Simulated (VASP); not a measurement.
# YAl2Ge2 (P-3m1) in VASP: further runs

The runs below take YAl2Ge2 through single point, with PBEsol.

Everything below comes from runs of VASP 6.6.1. Logs are shortened: lines on timing, memory, paths and dates and some standing lists are left out, and cuts for length are marked.

### 1 The cell of the first run

It takes space group P-3m1 (No. 164, trigonal). The conventional cell has a = 4.205 Å, b = 4.205 Å, c = 6.699 Å, α = 90.00°, β = 90.00°, γ = 120.00°. Y (site symmetry -3m) has 6 Ge at 2.98 Å and 6 Al at 3.41 Å within 3.9 Å. Al (site symmetry 3m) has 4 Ge at 2.52 to 2.58 Å and 3 Al at 3.08 Å and 3 Y at 3.41 Å within 3.5 Å. Ge (site symmetry 3m) has 4 Al at 2.52 to 2.58 Å and 3 Y at 2.98 Å within 3.3 Å.

### 2 Single point, PBEsol

Contents of INCAR:

```
SYSTEM = YAl2Ge2
PREC = Accurate ; ENCUT = 500
EDIFF = 1E-6 ; ISMEAR = 1
SIGMA = 0.1 ; LREAL = .False.
LASPH = .True. ; NELM = 120
ALGO = Normal ; ISIF = 2
LWAVE = .False. ; LCHARG = .False.
GGA = PS ; NBANDS = 30
GGA_COMPAT = .False.
```

Contents of KPOINTS:

```
Automatic mesh
0
Gamma
  6 6 3
  0 0 0
```

Contents of POSCAR:

```
YAl2Ge2
1.0
    4.2050000000      0.0000000000      0.0000000000
   -2.1025000000      3.6416368229      0.0000000000
    0.0000000000      0.0000000000      6.6990000000
Y Al Ge
1 2 2
Direct
    0.0000000000      0.0000000000      0.0000000000
    0.3333333333      0.6666666667      0.6420000000
    0.6666666667      0.3333333333      0.3580000000
    0.3333333333      0.6666666667      0.2573000000
    0.6666666667      0.3333333333      0.7427000000
```

Potentials or basis: VASP PAW PBE potentials, release 64 (Y_sv, Al, Ge_d).

The run is started by

```console
cat potpaw_PBE.64/Y_sv/POTCAR potpaw_PBE.64/Al/POTCAR potpaw_PBE.64/Ge_d/POTCAR > POTCAR
mpirun -np 1 vasp_std > vasp.out
```

OUTCAR:

```text
SYSTEM = YAl2Ge2
   PREC = Accurate
   ENCUT = 500
   EDIFF = 1E-6
   ISMEAR = 1
   LREAL = .False.
   LASPH = .True.
   NELM = 120
   ISIF = 2
   GGA = PS

 ion  position               nearest neighbor table
   1  0.000  0.000  0.000-   4 2.98   5 2.98   4 2.98   5 2.98   5 2.98   4 2.98   2 3.41   3 3.41
                             2 3.41   3 3.41   2 3.41   3 3.41
   2  0.333  0.667  0.642-   5 2.52   5 2.52   5 2.52   4 2.58   3 3.08   3 3.08   3 3.08   1 3.41
                             1 3.41   1 3.41
   3  0.667  0.333  0.358-   4 2.52   4 2.52   4 2.52   5 2.58   2 3.08   2 3.08   2 3.08   1 3.41
                             1 3.41   1 3.41
   4  0.333  0.667  0.257-   3 2.52   3 2.52   3 2.52   2 2.58   1 2.98   1 2.98   1 2.98
   5  0.667  0.333  0.743-   2 2.52   2 2.52   2 2.52   3 2.58   1 2.98   1 2.98   1 2.98

  LATTYP: Found a hexagonal cell.
 ALAT       =     4.2050000000
 C/A-ratio  =     1.5931034483

  Lattice vectors:

 A1 = (   4.2050000000,   0.0000000000,   0.0000000000)
 A2 = (  -2.1025000000,   3.6416368229,   0.0000000000)
 A3 = (   0.0000000000,   0.0000000000,   6.6990000000)

Analysis of symmetry for initial positions (statically):
=====================================================================
 Subroutine PRICEL returns:
 Original cell was already a primitive cell.

 Routine SETGRP: Setting up the symmetry group for a
 hexagonal supercell.

 Subroutine GETGRP returns: Found 12 space group operations
 (whereof 12 operations were pure point group operations)
 out of a pool of 24 trial point group operations.

The static configuration has the point symmetry D_3d.

Analysis of symmetry for dynamics (positions and initial velocities):
=====================================================================
 Subroutine PRICEL returns:
 Original cell was already a primitive cell.

 Routine SETGRP: Setting up the symmetry group for a
 hexagonal supercell.

 Subroutine GETGRP returns: Found 12 space group operations
 (whereof 12 operations were pure point group operations)
 out of a pool of 24 trial point group operations.

The dynamic configuration has the point symmetry D_3d.

 Subroutine INISYM returns: Found 12 space group operations
 (whereof 12 operations are pure point group operations),
 and found     1 'primitive' translations

----------------------------------------------------------------------------------------

                                     Primitive cell

[... 90 lines left out ...]
   EDIFFG = 0.1E-04   stopping-criterion for IOM
   NSW    =      0    number of steps for IOM
   IBRION =     -1    ionic relax: 0-MD 1-quasi-New 2-CG
   NFREE  =      0    steps in history (QN), initial steepest desc. (CG)
   ISIF   =      2    stress and relaxation
   ISYM   =      2    0-nonsym 1-usesym 2-fastsym
   POTIM  = 0.5000    time-step for ionic-motion
   TEBEG  =    0.0;   TEEND  =   0.0 temperature during run
   PSTRESS=    0.0 pullay stress
   NELECT =      45.0000    total number of electrons
   NUPDOWN=      -1.0000    fix difference up-down
   EMIN   =  10.00;   EMAX   =-10.00  energy-range for DOS
   EFERMI =   0.00;   METHOD = LEGACY
   ISMEAR =     1;   SIGMA  =   0.10  broadening in eV -4-tet -1-fermi 0-gaus
   EFERMI_NEDOS =   21; number of points for ismear=-14 and -15
   IALGO  =     38    algorithm
   IMIX   =      4    mixing-type and parameters
     AMIX     =   0.40;   BMIX     =  1.00
     AMIX_MAG =   1.60;   BMIX_MAG =  1.00
  volume/ion in A,a.u.               =      20.52       138.45
  Fermi-wavevector in a.u.,A,eV,Ry     =   1.243908  2.350645 21.052379  1.547306
  Thomas-Fermi vector in A             =   2.378198
   LORBIT       =      0    0 simple, 1 ext, 2 COOP (PROOUT), +10 PAW based schemes
   GGA     = PS    functional components
   LHFCALC =     F    Hartree Fock is set to
   AEXX    =    0.0000 exact exchange contribution
   IVDW    =     0    specifies the selected vdW correction
   LEPSILON=     F    determine dielectric tensor
   LRPA    =     F    only Hartree local field effects (RPA)
 non-spin polarized calculation
 Methfessel and Paxton  Order N= 1 SIGMA  =   0.10
  energy-cutoff  :      500.00
  volume of cell :      102.58
 maximum number of plane-waves:      2623
 NGX is ok and might be reduce to    32
   NGX = 15   NGY = 15   NGZ = 25

 number of electron      44.9999999 magnetization

 Free energy of the ion-electron system (eV)
  ---------------------------------------------------
  ext. energy  EPLUGINS =         0.00000000
  ---------------------------------------------------
  free energy    TOTEN  =       -27.14572406 eV

  energy without entropy =      -27.14783791  energy(sigma->0) =      -27.14642868

 E-fermi :   6.3398     XC(G=0): -10.3701

 val. band max:        6.1514160136   @ k =  -0.1667   0.5000   0.3333
 cond. band min:       6.3805873800   @ k =   0.0000   0.1667   0.3333
 fundamental gap:      0.2291713664
 Fermi energy:         6.3397725885

 k-point     1 :       0.0000    0.0000    0.0000
  band No.  band energies     occupation
      1     -36.8754      2.00000
      2     -18.2861      2.00000
      3     -18.2861      2.00000
      4     -18.2734      2.00000
      5     -18.2734      2.00000
      6     -18.2566      2.00000
[... 550 lines left out ...]
     29      10.2758      0.00000
     30      10.2758      0.00000

------------------------ aborting loop because EDIFF is reached ----------------------------------------

  FORCE on cell =-STRESS in cart. coord.  units (eV):
  Direction    XX          YY          ZZ          XY          YZ          ZX
  --------------------------------------------------------------------------------------
  -------------------------------------------------------------------------------------
  Total       -0.1316269     -0.1316269     -0.9739305      0.0000000     -0.0000000      0.0000000
  in kB       -2.0558079     -2.0558079    -15.2112866      0.0000000     -0.0000000      0.0000000
  external PRESSURE =      -6.4409674 kB  Pullay stress =       0.0000000 kB

 VOLUME and BASIS-vectors are now :
 -----------------------------------------------------------------------------
  energy-cutoff  :      500.00
  volume of cell :      102.58
      direct lattice vectors                 reciprocal lattice vectors
     4.205000000  0.000000000  0.000000000     0.237812128  0.137300896  0.000000000
    -2.102500000  3.641636823  0.000000000     0.000000000  0.274601793  0.000000000
     0.000000000  0.000000000  6.699000000     0.000000000  0.000000000  0.149276011

 POSITION                                       TOTAL-FORCE (eV/Angst)
 -----------------------------------------------------------------------------------
      0.00000      0.00000      0.00000        -0.000000      0.000000      0.000000
     -0.00000      2.42776      4.30076         0.000000      0.000000      0.041936
      2.10250      1.21388      2.39824        -0.000000      0.000000     -0.041936
     -0.00000      2.42776      1.72365         0.000000     -0.000000     -0.086445
      2.10250      1.21388      4.97535        -0.000000      0.000000      0.086445
 -----------------------------------------------------------------------------------
    total drift:                                0.000000      0.000000     -0.000000

  FREE ENERGIE OF THE ION-ELECTRON SYSTEM (eV)
  ---------------------------------------------------
  free  energy   TOTEN  =       -27.1457240602 eV

  energy  without entropy=      -27.1478379131  energy(sigma->0) =      -27.14642868
```

OSZICAR:

```text
N       E                     dE             d eps       ncg     rms          rms(c)
DAV:   1     0.369041543523E+03    0.36904E+03   -0.21214E+04  1202   0.290E+03
DAV:   2     0.303338256676E+02   -0.33871E+03   -0.32531E+03  1020   0.737E+02
DAV:   3    -0.250504191131E+02   -0.55384E+02   -0.54238E+02  1154   0.168E+02
DAV:   4    -0.282265485354E+02   -0.31761E+01   -0.31541E+01  1506   0.417E+01
DAV:   5    -0.283366459859E+02   -0.11010E+00   -0.11006E+00  1390   0.728E+00    0.236E+01
DAV:   6    -0.273074462687E+02    0.10292E+01   -0.17118E+00  1750   0.571E+00    0.170E+01
DAV:   7    -0.271812391681E+02    0.12621E+00   -0.14480E+00  1608   0.709E+00    0.339E+00
DAV:   8    -0.271454244410E+02    0.35815E-01   -0.23340E-01  1342   0.454E+00    0.117E+00
DAV:   9    -0.271460875731E+02   -0.66313E-03   -0.36069E-02  1398   0.108E+00    0.720E-01
DAV:  10    -0.271457386934E+02    0.34888E-03   -0.19302E-03  1468   0.405E-01    0.184E-01
DAV:  11    -0.271457381797E+02    0.51370E-06   -0.29776E-04  1318   0.154E-01    0.105E-01
DAV:  12    -0.271457234559E+02    0.14724E-04   -0.58788E-05  1542   0.103E-01    0.617E-03
DAV:  13    -0.271457240602E+02   -0.60425E-06   -0.53275E-06  1256   0.153E-02
   1 F= -.27145724E+02 E0= -.27146429E+02  d E =0.211385E-02
```

stdout:

```text
POSCAR found type information on POSCAR Y AlGe
 POSCAR found :  3 types and       5 ions
 scaLAPACK will be used
 -----------------------------------------------------------------------------
|                                                                             |
|                                                                             |
|     You enforced a specific xc type in the INCAR file but a different       |
|     I HOPE YOU KNOW WHAT YOU ARE DOING!                                     |
|                                                                             |
 -----------------------------------------------------------------------------

 LDA part: xc-table for (Slater+PW92), standard interpolation
 POSCAR, INCAR and KPOINTS ok, starting setup
 FFT: planning ... GRIDC
 FFT: planning ... GRID_SOFT
 FFT: planning ... GRID
 WAVECAR not read
 entering main loop
```

Run time: 46 s. Hardware: 1 thread of Intel Xeon 8481C, shared host; peak memory 0.25 GiB.

Results:

```
Free energy            : -27.1457 eV
Pressure               : -0.6 GPa
Largest force          : 0.086 eV/Å
Band gap on the k mesh : zero (an odd number of electrons rules out a gap without spin polarisation)
```

Forces on the atoms (eV/Å):
```
Y    0.000  0.000  0.000
Al   0.000  0.000  0.042
Al   0.000  0.000 -0.042
Ge   0.000  0.000 -0.086
Ge   0.000  0.000  0.086
```

Stress tensor (GPa, compression positive):
```
-0.21  0.00  0.00
 0.00 -0.21  0.00
 0.00  0.00 -1.52
```

Levels at points of the mesh, in eV from the Fermi level:
| k point | band 20 | band 21 | band 22 | band 23 | band 24 | band 25 | band 26 | band 27 |
| --- | --- | --- | --- | --- | --- | --- | --- | --- |
| (0.00, 0.00, 0.00) | -0.87 | -0.55 | -0.55 | 0.28 | 0.39 | 0.55 | 0.55 | 1.39 |
| (0.50, 0.00, 0.00) | -3.35 | -3.30 | -2.53 | -1.38 | 1.68 | 1.78 | 2.61 | 2.88 |

Caveat: the PAW data sets were made with another functional, which shifts forces and pressure a little.

### 3 Single point, PBEsol

Contents of INCAR:

```
PREC     = Accurate       # precision mode
ENCUT    = 500            # plane-wave cutoff, eV
EDIFF    = 1E-6           # SCF threshold, eV
ISMEAR   = 1              # smearing method
SIGMA    = 0.1            # smearing width, eV
LREAL    = F              # projectors in reciprocal space
LASPH    = T              # aspherical terms in the spheres
NELM     = 120            # most SCF steps
ALGO     = Normal         # electronic algorithm
ISIF     = 2              # what is computed and relaxed
LWAVE    = F              # write WAVECAR
LCHARG   = F              # write CHGCAR
GGA      = PS             # functional
NBANDS   = 30             # bands
GGA_COMPAT= F
```

Contents of KPOINTS:

```
Automatic mesh
0
Gamma
  6 6 3
```

POSCAR is that of step 2.

Potentials or basis: VASP PAW PBE potentials, release 64 (Y_sv, Al, Ge_d).

The run is started by

```console
cat potpaw_PBE.64/Y_sv/POTCAR potpaw_PBE.64/Al/POTCAR potpaw_PBE.64/Ge_d/POTCAR > POTCAR
mpirun -np 1 vasp_std > vasp.out
```

It took 51 s on 1 thread of Intel Xeon 8481C, shared host; peak memory 0.25 GiB.

The run converged. Its results:

* Free energy: -27.1457 eV
* Pressure: -0.6 GPa
* Largest force: 0.086 eV/Å
* Band gap on the k mesh: zero (an odd number of electrons rules out a gap without spin polarisation)

Forces on the atoms (eV/Å):
```
Y    0.000  0.000  0.000
Al   0.000  0.000  0.042
Al   0.000  0.000 -0.042
Ge   0.000  0.000 -0.086
Ge   0.000  0.000  0.086
```

Stress tensor (GPa, compression positive):
```
-0.21  0.00  0.00
 0.00 -0.21  0.00
 0.00  0.00 -1.52
```

Levels at points of the mesh, in eV from the Fermi level:
```
           k point  band 21  band 22  band 23  band 24  band 25  band 26
(0.00, 0.00, 0.00)    -0.55    -0.55     0.28     0.39     0.55     0.55
(0.50, 0.00, 0.00)    -3.30    -2.53    -1.38     1.68     1.78     2.61
```

Caveat: the PAW data sets were made with another functional, which shifts forces and pressure a little.

The gap in the log of VASP goes by the Fermi energy; the results here count the filled bands.